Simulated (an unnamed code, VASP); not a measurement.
## InSi27C26 (Moissanite 3C) in two plane-wave programs

Wanted: the spread between two codes on one cell, functional and k mesh. The structure shown is the end of the VASP relaxation below.

Method: plane waves, with VASP 6.6.1 beside it; single point at PBEsol, in the unnamed code.

**1. Set-up**

The cell holds 54 atoms: 27 Si, 1 In and 26 C. Its edges and angles: a = 9.245 Å, b = 9.245 Å, c = 9.245 Å, α = 60.0°, β = 60.0°, γ = 60.0°. It derives from SiC (Moissanite 3C). Nearest the centre at fractional (0.250, 0.250, 0.250): In28 at 0.21 Å, Si14 at 2.25 Å, Si11 at 2.26 Å, Si13 at 2.28 Å, Si5 at 2.55 Å, C37 at 3.13 Å, C39 at 3.13 Å, C43 at 3.13 Å. The cell carries charge −1.

**2. VASP: relaxation, PBEsol**

This run makes the geometry at which the two programs are then compared.

Lines of VASP's logs that name or quote its potential files are left out.

Input file INCAR:

```
SYSTEM = InSi27C26
PREC = Normal
ENCUT = 400
EDIFF = 1E-05
NELM = 120
ISMEAR = 0
SIGMA = 0.05
LREAL = Auto
ALGO = Fast
GGA = PS
NELECT = 216
NBANDS = 152
ISPIN = 2
MAGMOM = 0 0 0 0 0.6 0 0 0 0 0 0.6 0 0 0.6 0 0 0 0 0 0 0 0 0 0 0 0 0 0.6 0 0 0 0 0 0 0 0 0 0 0 0 0 0 0 0 0 0 0 0 0 0 0 0 0 0
LORBIT = 11
LWAVE = True
LCHARG = .FALSE.
KPAR = 4
NCORE = 2
IBRION = 2
NSW = 40
ISIF = 2
EDIFFG = -0.03
POTIM = 0.4
MAXMIX = 40
ISYM = 0
```

Input file POSCAR:

```
InSi27C26
1.0
    0.0000000000      6.5370000000      6.5370000000
    6.5370000000      0.0000000000      6.5370000000
    6.5370000000      6.5370000000      0.0000000000
Si In C
27 1 26
Direct
    0.0001533361      0.9997180550      0.0000620688
    0.0005937135      0.9983005303      0.3331603140
    0.0006447032      0.9982584047      0.6678707429
    0.0004220972      0.3329624902      0.9983222611
    0.9113856197      0.3624407941      0.3630134689
    0.0002614973      0.3329638057      0.6679420844
    0.0006100114      0.6675996611      0.9984289958
    0.0003468968      0.6676659371      0.3333528081
    0.0016721988      0.6659878066      0.6660466980
    0.3348493799      0.9989624344      0.9990102556
    0.3503198125      0.9508940697      0.3495666842
    0.3347003973      0.9990217013      0.6673615521
    0.3508207666      0.3501705921      0.9484890497
    0.3496572932      0.3493862818      0.3495810901
    0.3343823767      0.3325503225      0.6661974403
    0.3346006936      0.6671763673      0.9991577248
    0.3344584102      0.6664854038      0.3325685474
    0.3345295768      0.6666187715      0.6662938133
    0.6673745226      0.9993614060      0.9997244954
    0.6671231254      0.9994462128      0.3338115787
    0.6674154172      0.9995730440      0.6665727301
    0.6669267526      0.3332854230      0.9998328502
    0.6665749244      0.3336588784      0.3338494993
    0.6667710346      0.3336536826      0.6655292888
    0.6673311111      0.6663079503      0.9997758141
    0.6668982021      0.6652229371      0.3339706644
    0.6671865264      0.6662980356      0.6667844505
    0.2227629840      0.2598144849      0.2570330575
    0.2493880136      0.2481344471      0.5911816648
    0.2495143058      0.2480238988      0.9105483121
    0.2494681364      0.5911603822      0.2483935738
    0.2508781635      0.5830594431      0.5829470749
    0.2496409507      0.5915376013      0.9106520544
    0.2497869736      0.9110203119      0.2482178829
    0.2497950215      0.9110258291      0.5911065880
    0.2503535151      0.9164782754      0.9167036326
    0.5895778078      0.2483750407      0.2488180547
    0.5833427014      0.2476574575      0.5843402527
    0.5902886640      0.2482132675      0.9127208682
    0.5834234783      0.5842080125      0.2478825100
    0.5834969026      0.5842092485      0.5844567810
    0.5842353323      0.5828378760      0.9165781738
    0.5901658331      0.9125532123      0.2487405917
    0.5843231590      0.9160960433      0.5833985247
    0.5845285521      0.9160404841      0.9163650594
    0.9123525545      0.2459869143      0.2460816431
    0.9124800486      0.2458775781      0.5951915530
    0.9164996458      0.2496334390      0.9167720827
    0.9126062449      0.5947889633      0.2462212766
    0.9177291080      0.5826406958      0.5830340021
    0.9179111262      0.5826288576      0.9163650057
    0.9166767735      0.9164935694      0.2500395473
    0.9180035203      0.9162708644      0.5828176743
    0.9169035567      0.9163847428      0.9167140570
```

Input file KPOINTS:

```
Automatic mesh
0
Gamma
2 2 2
0 0 0
```

The projector-augmented-wave data sets are Si, In and C (PBE family, release 64).

Run with:

```bash
$ mpirun -np 8 vasp_std
```

Numbers of over 12 decimals in the logs are rounded to 6 here.

What it wrote:

```text
[banner, memory and clock lines left out]
running    8 mpi-ranks, on    1 nodes
[...]
|                                                                             |
|               ----> ADVICE to this user running VASP <----                  |
|                                                                             |
|     You enforced a specific xc type in the INCAR file but a different       |
|     [... a line on the potential file left out ...]
|     I HOPE YOU KNOW WHAT YOU ARE DOING!                                     |
|                                                                             |

 LDA part: xc-table for (Slater+PW92), standard interpolation
 POSCAR, INCAR and KPOINTS ok, starting setup
[...]
entering main loop
       N       E                     dE             d eps       ncg     rms          rms(c)
DAV:   1     0.531851427673E+03    0.53185E+03   -0.82801E+04  4864   0.103E+03
DAV:   2    -0.386456287670E+03   -0.91831E+03   -0.87137E+03  5928   0.210E+02
[...]
RMM:   7    -0.404318916580E+03   -0.21558E+00   -0.48379E+01  4864   0.126E+01    0.966E+00
RMM:   8    -0.403541089968E+03    0.77783E+00   -0.61436E+00  4864   0.518E+00    0.345E+00
RMM:   9    -0.403449817194E+03    0.91273E-01   -0.42560E-01  4864   0.183E+00    0.153E+00
[...]
RMM:  14    -0.403401044826E+03    0.11755E-04   -0.56424E-04  5076   0.424E-02    0.170E-02
RMM:  15    -0.403401056381E+03   -0.11554E-04   -0.97232E-05  4839   0.203E-02    0.191E-02
RMM:  16    -0.403401056019E+03    0.36135E-06   -0.19106E-05  3165   0.981E-03
   1 F= -.40340106E+03 E0= -.40339520E+03  d E =-.403401E+03  mag=     0.0041
[...]
N       E                     dE             d eps       ncg     rms          rms(c)
DAV:   1    -0.403401264592E+03   -0.20821E-03   -0.14104E-02  5552   0.309E-01    0.347E-02
RMM:   2    -0.403401270707E+03   -0.61148E-05   -0.26484E-04  4864   0.393E-02    0.155E-02
RMM:   3    -0.403401266436E+03    0.42712E-05   -0.47468E-05  4511   0.160E-02
   2 F= -.40340127E+03 E0= -.40339539E+03  d E =-.210416E-03  mag=     0.0003
 trial-energy change:   -0.000210  1 .order   -0.000211   -0.000315   -0.000107
 step:   1.5158(harm=  1.5158)  dis= 0.00130  next Energy=  -403.401295 (dE=-0.239E-03)
 reached required accuracy - stopping structural energy minimisation
 writing wavefunctions
```

From OUTCAR (step 2):

```text
  FREE ENERGIE OF THE ION-ELECTRON SYSTEM (eV)
  ---------------------------------------------------
  free  energy   TOTEN  =      -403.4012664356 eV

  energy  without entropy=     -403.3895165144  energy(sigma->0) =     -403.39539148

 reached required accuracy - stopping structural energy minimisation

 magnetization (x)
# of ion       s       p       d       tot
------------------------------------------
    1        0.000   0.000   0.000   0.000
    2        0.000   0.000   0.000   0.000
    3        0.000   0.000   0.000   0.000
    4        0.000   0.000   0.000   0.000
    5       -0.000   0.000   0.000   0.000
    6        0.000   0.000   0.000   0.000
    7        0.000   0.000   0.000   0.000
    8        0.000   0.000   0.000   0.000
    9        0.000   0.000   0.000   0.000
   10       -0.000   0.000   0.000  -0.000
   11        0.000   0.000   0.000   0.000
   12       -0.000   0.000   0.000  -0.000
   13        0.000   0.000   0.000   0.000
[...]
--------------------------------------------------
tot          0.000   0.000   0.000   0.000
```

The cell is charged against a uniform background. The PAW data sets were made with PBE, which is usual practice but a small mismatch for other functionals. The data set In keeps the semicore shell frozen, which is cheaper and a little less accurate.

(Continued in part 2 of 2.)

[Lines on the potential files, build, host, timing and source positions are cut from VASP's logs without a mark.]

[Logs are printed without paths, hosts, clocks, repeated set-up lines and the standing remarks that a program may print on its own settings, such as how far it seeks lower states.]

[Hosts, paths, dates, database ids (printed as entryN), source tags and the programs' standing remarks are cut or masked in the printed files.]
